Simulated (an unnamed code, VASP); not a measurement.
# TaWC2 in VASP and in the unnamed code

```
W Ta C
1.0
     1.63473    0.90751    5.10162
    -1.63473    0.90751    5.10162
     0.00000   -1.81502    5.10162
W Ta C
1 1 2
Direct
  0.00000 0.00000 0.00000
  0.50000 0.50000 0.50000
  0.25093 0.25093 0.25093
  0.74907 0.74907 0.74907
```

Change from the starting cell: strain = 0.04.

Alike in both runs: task single point; functional PBE; k mesh 7 × 7 × 7; occupations fermi-dirac, width 0.05 eV; no spin polarisation.

```csv
,VASP,unnamed code
version,VASP 6.6.1,unnamed code
potentials or method,"VASP PAW PBE potentials, release 64 (W_sv, Ta_pv, C)",unnamed-code PAW
plane-wave cutoff (eV),520,420
valence electrons in the cell,33,35
```

|  | VASP | unnamed code | unnamed code less VASP |
| --- | --- | --- | --- |
| gap on the k mesh at the Fermi level (eV) | none | none | - |
| pressure (GPa) | -13.6 | -14.3 | -0.64 |
| largest component of the traceless stress (GPa) | 8.17 | 8.15 | -0.014 |
| rms of the force components (eV/Å) | 0.013 | 0.010 | -0.0024 |

Atom by atom the forces differ by 0.003 eV/Å (rms over components). A gap of «none» marks a metal or a gap that the smearing closes. The two sets of potentials don't hold the same shells in valence.

Spin-orbit coupling is left out, which matters for the levels of Ta, W.

Run times:

|  | VASP | unnamed code |
| --- | --- | --- |
| wall time | not given | 4 s |
| run on | 1 core | 2 threads |
| processor | Intel Xeon Platinum 8375C (Ice Lake) | Arm Neoverse V1 |
| launch command | `mpirun -np 1 vasp_std > vasp.out` | `dft run input.yaml --threads 2 --pin off --max-ram 5632MiB --backend cpu --events-out ev --progress --plain --runs-dir out` |

Each run was timed once on a shared host, so it is rough. A time includes anything else that the run computed. The unnamed code was a development build. These times show the scale of the cost.
